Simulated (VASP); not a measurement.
# Si32W (a cell with a defect) (W_i (tetrahedral)) in VASP: notebook

The runs below take Si32W (a cell with a defect) (W_i (tetrahedral)) through single point, with PBE.

All numbers are computed with VASP 6.6.1; they aren't measurements. Logs are shortened: lines on timing, memory, paths and dates and some standing lists are left out, and cuts for length are marked.

**1. The cell of the first run**

The cell holds a defect, 33 atoms: a = 9.474 Å, b = 9.474 Å, c = 9.474 Å, α = 109.47°, β = 109.47°, γ = 109.47°.

**2. Single point, PBE**

The input, INCAR:

```
ALGO     = Normal         # electronic algorithm
EDIFF    = 1E-6           # SCF threshold, eV
ENCUT    = 400            # plane-wave cutoff, eV
GGA      = PE             # functional
GGA_COMPAT= F            
ISIF     = 2              # what is computed and relaxed
ISMEAR   = -1             # smearing method
LASPH    = T              # aspherical terms in the spheres
LCHARG   = F              # write CHGCAR
LREAL    = Auto         
LWAVE    = F              # write WAVECAR
NBANDS   = 93             # bands
NELM     = 120            # most SCF steps
PREC     = Accurate       # precision mode
SIGMA    = 0.01           # smearing width, eV
```

The input, KPOINTS:

```
Automatic mesh
0
Gamma
  1 1 1
  0.25 0.25 0.25
```

The input, POSCAR:

```
Si32W
1.0
   -5.4697269700      5.4697269700      5.4697269700
    5.4697269700     -5.4697269700      5.4697269700
    5.4697269700      5.4697269700     -5.4697269700
Si W
32 1
Direct
    0.0018723940      0.0000557142      0.2497668585
   -0.0005162032      0.2485259496     -0.0010891786
   -0.0004798461      0.4989219868      0.7486337808
    0.0019485540      0.7496460862      0.5000494228
    0.2504628885      0.0001559069      0.0013522656
    0.2521495737      0.2504444324      0.7503782436
    0.2503889827      0.5012453380      0.5000637217
    0.2409114837      0.7402934038      0.2402090242
    0.5005055126      0.0000161090      0.7598296437
    0.5006695133      0.2599161085      0.5001175909
    0.5007248243      0.5013910846      0.2497144331
    0.5007632613      0.7498224954      0.0012948509
    0.7605746380      0.0001551578      0.5002469128
    0.7510536865      0.2504490445      0.2517574091
    0.7490674960      0.4988037243     -0.0011865602
    0.7510464636      0.7515983100      0.7503326197
    0.0063086581     -0.0000323653      0.5000881878
    0.0006643412      0.2500448213      0.2501157672
   -0.0050044314      0.4944076619     -0.0055171036
    0.0007906407      0.7501186212      0.7501384438
    0.2500833332      0.0001513194      0.2494756106
    0.2507027611      0.2501181454      0.0000916993
    0.2507198962      0.5001757903      0.7501126594
    0.2501496107      0.7494018793      0.5000912487
    0.5008036842      0.0002031435      0.0058268714
    0.5005511531      0.2506946196      0.7505934211
    0.5006949165      0.5057239423      0.5000000990
    0.5006493255      0.7495325159      0.2494081332
    0.7512834885      0.0001160108      0.7507440098
    0.7514017815      0.2506703792      0.5002158041
    0.7506621918      0.5000547807      0.2500785864
    0.7506970328      0.7500473694      0.0000077151
    0.5006603708      0.0000780505      0.5000858196
```

Potentials or basis: VASP PAW PBE potentials, release 64 (Si, W_sv).

Run with:

```bash
$ cat potpaw_PBE.64/Si/POTCAR potpaw_PBE.64/W_sv/POTCAR > POTCAR
$ mpirun -np 1 vasp_std > vasp.out
```

OUTCAR:

```text
EDIFF = 1E-6
   ENCUT = 400
   GGA = PE
   ISIF = 2
   ISMEAR = -1
   LASPH = T
   LREAL = Auto
   NELM = 120
   PREC = Accurate

 ion  position               nearest neighbor table
   1  0.002  0.000  0.250-  21 2.35  17 2.36  18 2.37  32 2.37
   2  0.999  0.249  0.999-  29 2.35  19 2.36  22 2.37  18 2.37
   3  1.000  0.499  0.749-  30 2.35  19 2.36  20 2.37  23 2.37
   4  0.002  0.750  0.500-  24 2.35  17 2.36  31 2.37  20 2.37
   5  0.250  0.000  0.001-  21 2.35  25 2.36  22 2.37  20 2.37
   6  0.252  0.250  0.750-  26 2.35  17 2.36  23 2.37  22 2.37
   7  0.250  0.501  0.500-  24 2.35  27 2.36  18 2.37  23 2.37
   8  0.241  0.740  0.240-  19 2.33  28 2.40  21 2.41  24 2.41  33 2.46
   9  0.501  0.000  0.760-  25 2.33  24 2.40  26 2.41  29 2.41  33 2.46
  10  0.501  0.260  0.500-  27 2.33  26 2.40  21 2.40  30 2.41  33 2.46
  11  0.501  0.501  0.250-  28 2.35  27 2.36  31 2.37  22 2.37
  12  0.501  0.750  0.001-  28 2.35  25 2.36  32 2.37  23 2.37
  13  0.761  0.000  0.500-  17 2.33  30 2.40  29 2.40  28 2.41  33 2.46
  14  0.751  0.250  0.252-  30 2.35  25 2.36  18 2.37  31 2.37
  15  0.749  0.499  0.999-  26 2.35  19 2.36  32 2.37  31 2.37
  16  0.751  0.752  0.750-  29 2.35  27 2.36  20 2.37  32 2.37
  17  0.006  1.000  0.500-  13 2.33   4 2.36   6 2.36   1 2.36
  18  0.001  0.250  0.250-   1 2.37   7 2.37  14 2.37   2 2.37
  19  0.995  0.494  0.994-   8 2.33  15 2.36   2 2.36   3 2.36
  20  0.001  0.750  0.750-   3 2.37  16 2.37   5 2.37   4 2.37
  21  0.250  0.000  0.249-   5 2.35   1 2.35  10 2.40   8 2.41  33 2.74
  22  0.251  0.250  0.000-   2 2.37   5 2.37   6 2.37  11 2.37
  23  0.251  0.500  0.750-   3 2.37  12 2.37   7 2.37   6 2.37
  24  0.250  0.749  0.500-   7 2.35   4 2.35   9 2.40   8 2.41  33 2.74
  25  0.501  0.000  0.006-   9 2.33  14 2.36   5 2.36  12 2.36
  26  0.501  0.251  0.751-   6 2.35  15 2.35  10 2.40   9 2.41  33 2.74
  27  0.501  0.506  0.500-  10 2.33   7 2.36  11 2.36  16 2.36
  28  0.501  0.750  0.249-  12 2.35  11 2.35   8 2.40  13 2.41  33 2.74
  29  0.751  0.000  0.751-   2 2.35  16 2.35  13 2.40   9 2.41  33 2.74
  30  0.751  0.251  0.500-   3 2.35  14 2.35  13 2.40  10 2.41  33 2.74
  31  0.751  0.500  0.250-  11 2.37   4 2.37  14 2.37  15 2.37
  32  0.751  0.750  0.000-  12 2.37  15 2.37  16 2.37   1 2.37
  33  0.501  0.000  0.500-   8 2.46   9 2.46  10 2.46  13 2.46  24 2.74  30 2.74  28 2.74  26 2.74
                            29 2.74  21 2.74

  LATTYP: Found a body centered cubic cell.
 ALAT       =    10.9394539400

  Lattice vectors:

 A1 = (  -5.4697269700,   5.4697269700,   5.4697269700)
 A2 = (   5.4697269700,  -5.4697269700,   5.4697269700)
 A3 = (   5.4697269700,   5.4697269700,  -5.4697269700)

Analysis of symmetry for initial positions (statically):
=====================================================================
 Subroutine PRICEL returns:
 Original cell was already a primitive cell.

 Routine SETGRP: Setting up the symmetry group for a
 body centered cubic supercell.

 Subroutine GETGRP returns: Found  1 space group operations
 (whereof  1 operations were pure point group operations)
 out of a pool of 48 trial point group operations.

The static configuration has the point symmetry C_1 .

Analysis of symmetry for dynamics (positions and initial velocities):
=====================================================================
 Subroutine PRICEL returns:
 Original cell was already a primitive cell.

 Routine SETGRP: Setting up the symmetry group for a
 body centered cubic supercell.

 Subroutine GETGRP returns: Found  1 space group operations
 (whereof  1 operations were pure point group operations)
 out of a pool of 48 trial point group operations.

The dynamic configuration has the point symmetry C_1 .

 Subroutine INISYM returns: Found  1 space group operations
 (whereof  1 operations are pure point group operations),
 and found     1 'primitive' translations

----------------------------------------------------------------------------------------

                                     Primitive cell

  volume of cell :     654.5713

  direct lattice vectors                    reciprocal lattice vectors
    -5.469726970  5.469726970  5.469726970     0.000000000  0.091412241  0.091412241
     5.469726970 -5.469726970  5.469726970     0.091412241  0.000000000  0.091412241
     5.469726970  5.469726970 -5.469726970     0.091412241  0.091412241  0.000000000

  length of vectors
     9.473845016  9.473845016  9.473845016     0.129276431  0.129276431  0.129276431

  position of ions in fractional coordinates (direct lattice)
     0.001872394  0.000055714  0.249766859
     0.999483797  0.248525950  0.998910821
     0.999520154  0.498921987  0.748633781
     0.001948554  0.749646086  0.500049423
     0.250462889  0.000155907  0.001352266
     0.252149574  0.250444432  0.750378244
[... 25 lines left out ...]
     0.750697033  0.750047369  0.000007715
     0.500660371  0.000078051  0.500085820

  ion indices of the primitive-cell ions
   primitive index   ion index
                 1           1
                 2           2
                 3           3
                 4           4
                 5           5
                 6           6
[... 25 lines left out ...]
                32          32
                33          33

----------------------------------------------------------------------------------------

 KPOINTS: Automatic mesh

Automatic generation of k-mesh.
 Grid dimensions read from file:
 generate k-points for:    1    1    1

 Generating k-lattice:

  Cartesian coordinates                     Fractional coordinates (reciprocal lattice)
     0.000000000  0.091412241  0.091412241     1.000000000  0.000000000  0.000000000
     0.091412241  0.000000000  0.091412241     0.000000000  1.000000000  0.000000000
     0.091412241  0.091412241  0.000000000     0.000000000  0.000000000  1.000000000

  Length of vectors
     0.129276431  0.129276431  0.129276431

  Shift w.r.t. Gamma in fractional coordinates (k-lattice)
     0.250000000  0.250000000  0.250000000

 Subroutine IBZKPT returns following result:
 ===========================================

 Found      1 irreducible k-points:

 Following reciprocal coordinates:
            Coordinates               Weight
  0.250000  0.250000  0.250000      2.000000
   k-points           NKPTS =      1   k-points in BZ     NKDIM =      1   number of bands    NBANDS=     93
   number of dos      NEDOS =    301   number of ions     NIONS =     33
   total plane-waves  NPLWV = 262144
   dimension x,y,z NGX =    64 NGY =   64 NGZ =   64
   dimension x,y,z NGXF=   128 NGYF=  128 NGZF=  128
   ions per type =              32   1
   NGX,Y,Z   is equivalent  to a cutoff of  11.23, 11.23, 11.23 a.u.
   NGXF,Y,Z  is equivalent  to a cutoff of  22.46, 22.46, 22.46 a.u.
 SYSTEM =  unknown system
   PREC   = accura    normal or accurate (medium, high low for compatibility)
   ISTART =      0    job   : 0-new  1-cont  2-samecut
   ICHARG =      2    charge: 1-file 2-atom 10-const
   ISPIN  =      1    spin polarized calculation?
   LNONCOLLINEAR =      F non collinear calculations
   LSORBIT =      F    spin-orbit coupling
   LASPH  =      T    aspherical Exc in radial PAW
   ENCUT  =  400.0 eV  29.40 Ry    5.42 a.u.  15.45 15.45 15.45*2*pi/ulx,y,z
   NELM   =    120;   NELMIN=  2; NELMDL= -5     # of ELM steps
   EDIFF  = 0.1E-05   stopping-criterion for ELM
   LREAL  =      T    real-space projection
   EDIFFG = 0.1E-04   stopping-criterion for IOM
   NSW    =      0    number of steps for IOM
   IBRION =     -1    ionic relax: 0-MD 1-quasi-New 2-CG
   NFREE  =      0    steps in history (QN), initial steepest desc. (CG)
   ISIF   =      2    stress and relaxation
   ISYM   =      2    0-nonsym 1-usesym 2-fastsym
   POTIM  = 0.5000    time-step for ionic-motion
   TEBEG  =    0.0;   TEEND  =   0.0 temperature during run
   PSTRESS=    0.0 pullay stress
   NELECT =     142.0000    total number of electrons
   NUPDOWN=      -1.0000    fix difference up-down
   EMIN   =  10.00;   EMAX   =-10.00  energy-range for DOS
   EFERMI =   0.00;   METHOD = LEGACY
   ISMEAR =    -1;   SIGMA  =   0.01  broadening in eV -4-tet -1-fermi 0-gaus
   EFERMI_NEDOS =   21; number of points for ismear=-14 and -15
   IALGO  =     38    algorithm
   IMIX   =      4    mixing-type and parameters
     AMIX     =   0.40;   BMIX     =  1.00
     AMIX_MAG =   1.60;   BMIX_MAG =  1.00
  volume/ion in A,a.u.               =      19.84       133.86
  Fermi-wavevector in a.u.,A,eV,Ry     =   0.983676  1.858878 13.165242  0.967618
  Thomas-Fermi vector in A             =   2.114852
   LORBIT       =      0    0 simple, 1 ext, 2 COOP (PROOUT), +10 PAW based schemes
   GGA     = PE    functional components
   LHFCALC =     F    Hartree Fock is set to
   AEXX    =    0.0000 exact exchange contribution
   IVDW    =     0    specifies the selected vdW correction
   LEPSILON=     F    determine dielectric tensor
   LRPA    =     F    only Hartree local field effects (RPA)
 non-spin polarized calculation
  energy-cutoff  :      400.00
  volume of cell :      654.57
 maximum number of plane-waves:     11872
 NGX is ok and might be reduce to    64
   NGX = 31   NGY = 31   NGZ = 31

 number of electron     141.9999979 magnetization

 Free energy of the ion-electron system (eV)
  ---------------------------------------------------
  ext. energy  EPLUGINS =         0.00000000
  ---------------------------------------------------
  free energy    TOTEN  =      -180.92447058 eV

  energy without entropy =     -180.92447058  energy(sigma->0) =     -180.92447058

 E-fermi :   6.4024     XC(G=0):  -9.5238

 val. band max:        6.1303522425   @ k =   0.2500   0.2500   0.2500
 cond. band min:       6.8089961780   @ k =   0.2500   0.2500   0.2500
 fundamental gap:      0.6786439355
 Fermi energy:         6.4024024060

 k-point     1 :       0.2500    0.2500    0.2500
  band No.  band energies     occupation
      1     -67.2490      2.00000
      2     -31.5950      2.00000
      3     -31.5949      2.00000
      4     -31.5948      2.00000
      5      -5.4794      2.00000
      6      -5.1197      2.00000
[... 75 lines left out ...]
     82       7.6755      0.00000
     83       7.6758      0.00000
 [bands above 83 left out]

------------------------ aborting loop because EDIFF is reached ----------------------------------------

  FORCE on cell =-STRESS in cart. coord.  units (eV):
  Direction    XX          YY          ZZ          XY          YZ          ZX
  --------------------------------------------------------------------------------------
  -------------------------------------------------------------------------------------
  Total        2.6393021      2.6400618      2.6400724     -0.0017978      0.0007694      0.0003212
  in kB        6.4601523      6.4620118      6.4620377     -0.0044005      0.0018832      0.0007863
  external PRESSURE =       6.4614006 kB  Pullay stress =       0.0000000 kB

 VOLUME and BASIS-vectors are now :
 -----------------------------------------------------------------------------
  energy-cutoff  :      400.00
  volume of cell :      654.57
      direct lattice vectors                 reciprocal lattice vectors
    -5.469726970  5.469726970  5.469726970     0.000000000  0.091412241  0.091412241
     5.469726970 -5.469726970  5.469726970     0.091412241  0.000000000  0.091412241
     5.469726970  5.469726970 -5.469726970     0.091412241  0.091412241  0.000000000

 POSITION                                       TOTAL-FORCE (eV/Angst)
 -----------------------------------------------------------------------------------
      1.35622      1.37609     -1.35561        -0.001082      0.001031     -0.002171
      1.35624      9.57130      1.36250        -0.000015     -0.001293     -0.001187
      1.35669      6.83296      4.10125        -0.001892     -0.000121     -0.001748
      6.82484     -1.35457      1.37588         0.003842     -0.000188      0.000440
     -1.36171      1.37651      1.36342         0.001504     -0.000571     -0.002448
      4.09504      4.11369     -1.35531        -0.000109      0.000204     -0.002908
[... 25 lines left out ...]
     -0.00351      0.00360      8.20862         0.000036      0.001871      0.001423
     -0.00272      5.47338      0.00357         0.003868     -0.004654     -0.003349
 -----------------------------------------------------------------------------------
    total drift:                               -0.010619      0.011839      0.012512

  FREE ENERGIE OF THE ION-ELECTRON SYSTEM (eV)
  ---------------------------------------------------
  free  energy   TOTEN  =      -180.9244705842 eV

  energy  without entropy=     -180.9244705842  energy(sigma->0) =     -180.92447058
```

Run time: 2 min. Hardware: 1 thread of Intel Xeon 6975P-C, shared host; peak memory 0.55 GiB.

Results:

| Property | Result |
| --- | --- |
| Free energy | -180.9245 eV |
| Pressure | 0.6 GPa |
| Largest force | 0.007 eV/Å |
| Band gap on the k mesh | 0.68 eV |

Forces in eV/Å, atoms in the order of the input:
```
Si  -0.001  0.001 -0.002
Si   0.000 -0.001 -0.001
Si  -0.002  0.000 -0.002
Si   0.004  0.000  0.000
Si   0.002 -0.001 -0.002
Si   0.000  0.000 -0.003
Si   0.001 -0.001  0.000
Si  -0.001 -0.004 -0.004
Si   0.001  0.006  0.002
Si   0.000 -0.002  0.004
Si   0.002 -0.001 -0.004
Si   0.001  0.000  0.000
Si  -0.007  0.001  0.002
Si   0.001  0.000  0.001
Si  -0.001 -0.001 -0.003
Si   0.005 -0.001  0.001
Si   0.001 -0.004  0.002
Si   0.000  0.001  0.002
Si   0.001  0.001  0.003
Si  -0.001 -0.002  0.002
Si  -0.001 -0.001 -0.001
Si  -0.001  0.001  0.002
Si  -0.002  0.002 -0.001
Si   0.001 -0.002 -0.003
Si  -0.003 -0.002 -0.001
Si   0.004  0.004  0.000
Si  -0.002  0.003  0.001
Si  -0.003  0.004  0.002
Si  -0.001  0.004 -0.004
Si   0.003 -0.003  0.004
Si  -0.002  0.001  0.003
Si   0.000  0.002  0.001
W    0.004 -0.005 -0.003
```

Caveat: the k points lie up to 0.81 Å⁻¹ apart; spin-orbit coupling is left out, which moves the levels of the heavy elements.

(Continued in part 2 of 3.)
